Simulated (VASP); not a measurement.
# TiPd (Pm-3m) in VASP: single point with r2SCAN

Aim: the single point of TiPd with r2SCAN.

Everything below comes from runs of VASP 6.6.1. Logs are shortened: lines on timing, memory, paths and dates and some standing lists are left out, and cuts for length are marked.

### Step 1. The cell of the first run

It takes space group Pm-3m (No. 221, cubic). Conventional cell: a = 3.156 Å, b = 3.156 Å, c = 3.156 Å, α = 90.00°, β = 90.00°, γ = 90.00°. Ti (site symmetry m-3m) has 8 Pd at 2.73 Å and 6 Ti at 3.16 Å within 3.6 Å. Pd (site symmetry m-3m) has 8 Ti at 2.73 Å and 6 Pd at 3.16 Å within 3.6 Å.

### Step 2. Single point, r2SCAN

Input file POSCAR:

```
TiPd
1.0
    3.1561993509      0.0000000000      0.0000000000
    0.0000000000      3.1561993509      0.0000000000
    0.0000000000      0.0000000000      3.1561993509
Ti Pd
1 1
Direct
    0.5000000000      0.5000000000      0.5000000000
    0.0000000000      0.0000000000      0.0000000000
```

Input file INCAR.step1:

```
SYSTEM = TiPd
PREC = Accurate ; ENCUT = 520
ISMEAR = -1 ; SIGMA = 0.1
LREAL = .FALSE. ; LASPH = .TRUE.
NELM = 100 ; NBANDS = 18
GGA = PE ; ALGO = Normal
EDIFF = 1E-4 ; LWAVE = .TRUE.
LCHARG = .FALSE.
```

Input file INCAR.step2:

```
SYSTEM = TiPd
PREC = Accurate ; ENCUT = 520
EDIFF = 1E-7 ; ISMEAR = -1
SIGMA = 0.1 ; LREAL = .FALSE.
LASPH = .TRUE. ; NELM = 100
ALGO = Normal ; ISIF = 2
LWAVE = .FALSE. ; LCHARG = .FALSE.
METAGGA = R2SCAN ; LMIXTAU = .TRUE.
NBANDS = 18 ; ISTART = 1
```

Input file KPOINTS:

```
Automatic mesh
0
G
  12 12 12
  0 0 0
```

Potentials or basis: VASP PAW PBE potentials, release 64 (Ti_sv, Pd).

Started as:

```
cat potpaw_PBE.64/Ti_sv/POTCAR potpaw_PBE.64/Pd/POTCAR > POTCAR
cp INCAR.step1 INCAR
mpirun -np 1 vasp_std > vasp.out
cp INCAR.step2 INCAR
mpirun -np 1 vasp_std > vasp.out
```

OUTCAR:

```text
SYSTEM = TiPd
   PREC = Accurate
   ENCUT = 520
   EDIFF = 1E-7
   ISMEAR = -1
   LREAL = .FALSE.
   LASPH = .TRUE.
   NELM = 100
   ISIF = 2
   METAGGA = R2SCAN
   ISTART = 1

 ion  position               nearest neighbor table
   1  0.500  0.500  0.500-   2 2.73   2 2.73   2 2.73   2 2.73   2 2.73   2 2.73   2 2.73   2 2.73

   2  0.000  0.000  0.000-   1 2.73   1 2.73   1 2.73   1 2.73   1 2.73   1 2.73   1 2.73   1 2.73

  LATTYP: Found a simple cubic cell.
 ALAT       =     3.1561993509

  Lattice vectors:

 A1 = (   3.1561993509,   0.0000000000,   0.0000000000)
 A2 = (   0.0000000000,   3.1561993509,   0.0000000000)
 A3 = (   0.0000000000,   0.0000000000,   3.1561993509)

Analysis of symmetry for initial positions (statically):
=====================================================================
 Subroutine PRICEL returns:
 Original cell was already a primitive cell.

 Routine SETGRP: Setting up the symmetry group for a
 simple cubic supercell.

 Subroutine GETGRP returns: Found 48 space group operations
 (whereof 48 operations were pure point group operations)
 out of a pool of 48 trial point group operations.

The static configuration has the point symmetry O_h .

Analysis of symmetry for dynamics (positions and initial velocities):
=====================================================================
 Subroutine PRICEL returns:
 Original cell was already a primitive cell.

 Routine SETGRP: Setting up the symmetry group for a
 simple cubic supercell.

 Subroutine GETGRP returns: Found 48 space group operations
 (whereof 48 operations were pure point group operations)
 out of a pool of 48 trial point group operations.

The dynamic configuration has the point symmetry O_h .

 Subroutine INISYM returns: Found 48 space group operations
 (whereof 48 operations are pure point group operations),
 and found     1 'primitive' translations

----------------------------------------------------------------------------------------

                                     Primitive cell

  volume of cell :      31.4408

  direct lattice vectors                    reciprocal lattice vectors
     3.156199351  0.000000000  0.000000000     0.316836768  0.000000000  0.000000000
     0.000000000  3.156199351  0.000000000     0.000000000  0.316836768  0.000000000
     0.000000000  0.000000000  3.156199351     0.000000000  0.000000000  0.316836768

  length of vectors
     3.156199351  3.156199351  3.156199351     0.316836768  0.316836768  0.316836768

  position of ions in fractional coordinates (direct lattice)
     0.500000000  0.500000000  0.500000000
     0.000000000  0.000000000  0.000000000

  ion indices of the primitive-cell ions
   primitive index   ion index
                 1           1
                 2           2

----------------------------------------------------------------------------------------

 KPOINTS: Automatic mesh

Automatic generation of k-mesh.
 Grid dimensions read from file:
 generate k-points for:   12   12   12

 Generating k-lattice:

  Cartesian coordinates                     Fractional coordinates (reciprocal lattice)
     0.026403064  0.000000000  0.000000000     0.083333333  0.000000000  0.000000000
     0.000000000  0.026403064  0.000000000     0.000000000  0.083333333  0.000000000
     0.000000000  0.000000000  0.026403064     0.000000000  0.000000000  0.083333333

  Length of vectors
     0.026403064  0.026403064  0.026403064

  Shift w.r.t. Gamma in fractional coordinates (k-lattice)
     0.000000000  0.000000000  0.000000000

 Subroutine IBZKPT returns following result:
 ===========================================

 Found     84 irreducible k-points:

 Following reciprocal coordinates:
            Coordinates               Weight
  0.000000  0.000000  0.000000      1.000000
  0.083333  0.000000  0.000000      6.000000
  0.166667  0.000000  0.000000      6.000000
  0.250000  0.000000  0.000000      6.000000
  0.333333  0.000000  0.000000      6.000000
  0.416667  0.000000  0.000000      6.000000
[... 16 lines left out ...]
  0.333333  0.333333  0.000000     12.000000
  0.416667  0.333333  0.000000     24.000000
 [... further k-points ...]
   k-points           NKPTS =     84   k-points in BZ     NKDIM =     84   number of bands    NBANDS=     18
   number of dos      NEDOS =    301   number of ions     NIONS =      2
   total plane-waves  NPLWV =  13824
   dimension x,y,z NGX =    24 NGY =   24 NGZ =   24
   dimension x,y,z NGXF=    48 NGYF=   48 NGZF=   48
   ions per type =               1   1
   NGX,Y,Z   is equivalent  to a cutoff of  12.64, 12.64, 12.64 a.u.
   NGXF,Y,Z  is equivalent  to a cutoff of  25.28, 25.28, 25.28 a.u.
 SYSTEM =  TiPd
   PREC   = accura    normal or accurate (medium, high low for compatibility)
   ISTART =      1    job   : 0-new  1-cont  2-samecut
   ICHARG =      0    charge: 1-file 2-atom 10-const
   ISPIN  =      1    spin polarized calculation?
   LNONCOLLINEAR =      F non collinear calculations
   LSORBIT =      F    spin-orbit coupling
   LASPH  =      T    aspherical Exc in radial PAW
   ENCUT  =  520.0 eV  38.22 Ry    6.18 a.u.   5.87  5.87  5.87*2*pi/ulx,y,z
   NELM   =    100;   NELMIN=  2; NELMDL=  0     # of ELM steps
   EDIFF  = 0.1E-06   stopping-criterion for ELM
   LREAL  =      F    real-space projection
   EDIFFG = 0.1E-05   stopping-criterion for IOM
   NSW    =      0    number of steps for IOM
   IBRION =     -1    ionic relax: 0-MD 1-quasi-New 2-CG
   NFREE  =      0    steps in history (QN), initial steepest desc. (CG)
   ISIF   =      2    stress and relaxation
   ISYM   =      2    0-nonsym 1-usesym 2-fastsym
   POTIM  = 0.5000    time-step for ionic-motion
   TEBEG  =    0.0;   TEEND  =   0.0 temperature during run
   PSTRESS=    0.0 pullay stress
   NELECT =      22.0000    total number of electrons
   NUPDOWN=      -1.0000    fix difference up-down
   EMIN   =  10.00;   EMAX   =-10.00  energy-range for DOS
   EFERMI =   0.00;   METHOD = LEGACY
   ISMEAR =    -1;   SIGMA  =   0.10  broadening in eV -4-tet -1-fermi 0-gaus
   EFERMI_NEDOS =   21; number of points for ismear=-14 and -15
   IALGO  =     38    algorithm
   IMIX   =      4    mixing-type and parameters
     AMIX     =   0.40;   BMIX     =  1.00
     AMIX_MAG =   1.60;   BMIX_MAG =  1.00
  volume/ion in A,a.u.               =      15.72       106.09
  Fermi-wavevector in a.u.,A,eV,Ry     =   1.453398  2.746524 28.740491  2.112366
  Thomas-Fermi vector in A             =   2.570669
   LORBIT       =      0    0 simple, 1 ext, 2 COOP (PROOUT), +10 PAW based schemes
   METAGGA = R2SCAN    functional components
   LHFCALC =     F    Hartree Fock is set to
   AEXX    =    0.0000 exact exchange contribution
   IVDW    =     0    specifies the selected vdW correction
   LEPSILON=     F    determine dielectric tensor
   LRPA    =     F    only Hartree local field effects (RPA)
 non-spin polarized calculation
  energy-cutoff  :      520.00
  volume of cell :       31.44
 maximum number of plane-waves:       870
 NGX is ok and might be reduce to    24
   NGX = 11   NGY = 11   NGZ = 11

 number of electron      21.9999999 magnetization

 Free energy of the ion-electron system (eV)
  ---------------------------------------------------
  ext. energy  EPLUGINS =         0.00000000
  ---------------------------------------------------
  free energy    TOTEN  =       -36.89195612 eV

  energy without entropy =      -36.80059001  energy(sigma->0) =      -36.84627306

 E-fermi :   9.9791     XC(G=0): -13.4453

 val. band max:        9.9727872916   @ k =   0.3333   0.2500   0.0000
 cond. band min:       9.9814307408   @ k =   0.3333   0.3333   0.0000
 fundamental gap:      0.0086434491
 Fermi energy:         9.9790948191

 k-point     1 :       0.0000    0.0000    0.0000
  band No.  band energies     occupation
      1     -50.0015      2.00000
      2     -25.1050      2.00000
      3     -25.1050      2.00000
      4     -25.1050      2.00000
      5       2.1365      2.00000
      6       4.4256      2.00000
[... 10 lines left out ...]
     17      18.3928      0.00000
     18      18.3928      0.00000

 k-point     2 :       0.0833    0.0000    0.0000
  band No.  band energies     occupation
      1     -50.0003      2.00000
      2     -25.1171      2.00000
      3     -25.1043      2.00000
      4     -25.1043      2.00000
      5       2.2696      2.00000
      6       4.4752      2.00000
[... 10 lines left out ...]
     17      18.7354      0.00000
     18      18.7354      0.00000

 k-point     3 :       0.1667    0.0000    0.0000
  band No.  band energies     occupation
      1     -49.9973      2.00000
      2     -25.1500      2.00000
      3     -25.1025      2.00000
      4     -25.1025      2.00000
      5       2.6551      2.00000
      6       4.6178      2.00000
[... 10 lines left out ...]
     17      19.6506      0.00000
     18      19.6506      0.00000

 k-point     4 :       0.2500    0.0000    0.0000
  band No.  band energies     occupation
      1     -49.9931      2.00000
      2     -25.1947      2.00000
      3     -25.1000      2.00000
      4     -25.1000      2.00000
      5       3.2451      2.00000
      6       4.8319      2.00000
[... 10 lines left out ...]
     17      20.9410      0.00000
     18      20.9410      0.00000

 k-point     5 :       0.3333    0.0000    0.0000
  band No.  band energies     occupation
      1     -49.9889      2.00000
      2     -25.2391      2.00000
      3     -25.0975      2.00000
      4     -25.0975      2.00000
      5       3.9281      2.00000
      6       5.0757      2.00000
[... 10 lines left out ...]
     17      22.4563      0.00000
     18      22.4563      0.00000

 k-point     6 :       0.4167    0.0000    0.0000
  band No.  band energies     occupation
      1     -49.9858      2.00000
      2     -25.2715      2.00000
      3     -25.0957      2.00000
      4     -25.0957      2.00000
      5       4.4841      2.00000
      6       5.2809      2.00000
[... 10 lines left out ...]
     17      24.0712      0.00000
     18      24.0712      0.00000

 k-point     7 :       0.5000    0.0000    0.0000
  band No.  band energies     occupation
      1     -49.9847      2.00000
      2     -25.2833      2.00000
      3     -25.0950      2.00000
      4     -25.0950      2.00000
      5       4.6892      2.00000
      6       5.3636      2.00000
[... 10 lines left out ...]
     17      25.2754      0.00000
     18      25.2754      0.00000

 k-point     8 :       0.0833    0.0833    0.0000
  band No.  band energies     occupation
      1     -49.9992      2.00000
      2     -25.1176      2.00000
      3     -25.1151      2.00000
      4     -25.1036      2.00000
      5       2.4002      2.00000
      6       4.5357      2.00000
[... 10 lines left out ...]
     17      18.2450      0.00000
     18      19.0440      0.00000
[... 229 lines left out ...]
     17      17.9407      0.00000
     18      22.4517      0.00000

 k-point    20 :       0.3333    0.2500    0.0000
  band No.  band energies     occupation
      1     -49.9815      2.00000
      2     -25.2271      2.00000
      3     -25.1794      2.00000
      4     -25.0897      2.00000
      5       4.3697      2.00000
      6       5.0469      2.00000
[... 10 lines left out ...]
     17      18.4276      0.00000
     18      23.1041      0.00000

 k-point    21 :       0.4167    0.2500    0.0000
  band No.  band energies     occupation
      1     -49.9787      2.00000
      2     -25.2573      2.00000
      3     -25.1760      2.00000
      4     -25.0872      2.00000
      5       4.6232      2.00000
      6       4.9663      2.00000
[... 10 lines left out ...]
     17      19.3191      0.00000
     18      21.8515      0.00000

 k-point    22 :       0.5000    0.2500    0.0000
  band No.  band energies     occupation
      1     -49.9777      2.00000
      2     -25.2684      2.00000
      3     -25.1747      2.00000
      4     -25.0863      2.00000
      5       4.7642      2.00000
      6       4.8721      2.00000
[... 10 lines left out ...]
     17      20.0066      0.00000
     18      21.0501      0.00000

 k-point    23 :       0.3333    0.3333    0.0000
  band No.  band energies     occupation
      1     -49.9778      2.00000
      2     -25.2241      2.00000
      3     -25.2168      2.00000
      4     -25.0858      2.00000
      5       4.4653      2.00000
      6       4.8790      2.00000
[... 10 lines left out ...]
     17      17.9250      0.00000
     18      21.6791      0.00000

 k-point    24 :       0.4167    0.3333    0.0000
  band No.  band energies     occupation
      1     -49.9751      2.00000
      2     -25.2502      2.00000
      3     -25.2158      2.00000
      4     -25.0829      2.00000
      5       4.5154      2.00000
      6       4.7338      2.00000
[... 10 lines left out ...]
     17      18.2485      0.00000
     18      20.4444      0.00000

 [... further k-points ...]

------------------------ aborting loop because EDIFF is reached ----------------------------------------

  FORCE on cell =-STRESS in cart. coord.  units (eV):
  Direction    XX          YY          ZZ          XY          YZ          ZX
  --------------------------------------------------------------------------------------
  -------------------------------------------------------------------------------------
  Total        0.1159282      0.1159282      0.1159282     -0.0000000     -0.0000000      0.0000000
  in kB        5.9075367      5.9075367      5.9075367     -0.0000000     -0.0000000      0.0000000
  external PRESSURE =       5.9075367 kB  Pullay stress =       0.0000000 kB

 VOLUME and BASIS-vectors are now :
 -----------------------------------------------------------------------------
  energy-cutoff  :      520.00
  volume of cell :       31.44
      direct lattice vectors                 reciprocal lattice vectors
     3.156199351  0.000000000  0.000000000     0.316836768  0.000000000  0.000000000
     0.000000000  3.156199351  0.000000000     0.000000000  0.316836768  0.000000000
     0.000000000  0.000000000  3.156199351     0.000000000  0.000000000  0.316836768

 POSITION                                       TOTAL-FORCE (eV/Angst)
 -----------------------------------------------------------------------------------
      1.57810      1.57810      1.57810         0.000000      0.000000      0.000000
      0.00000      0.00000      0.00000         0.000000      0.000000      0.000000
 -----------------------------------------------------------------------------------
    total drift:                                0.000000      0.000000     -0.000000

  FREE ENERGIE OF THE ION-ELECTRON SYSTEM (eV)
  ---------------------------------------------------
  free  energy   TOTEN  =       -36.8919561161 eV

  energy  without entropy=      -36.8005900053  energy(sigma->0) =      -36.84627306
```

It took 47 s on 1 thread of Intel Xeon 6975P-C (Granite Rapids), shared host; peak memory 0.18 GiB.

Results:

- Free energy: -36.8920 eV
- Pressure: 0.6 GPa
- Band gap on the k mesh: zero (bands 11 and 12 overlap by 2.37 eV)

Caveat: the PAW data sets were made with another functional, which shifts forces and pressure a little.
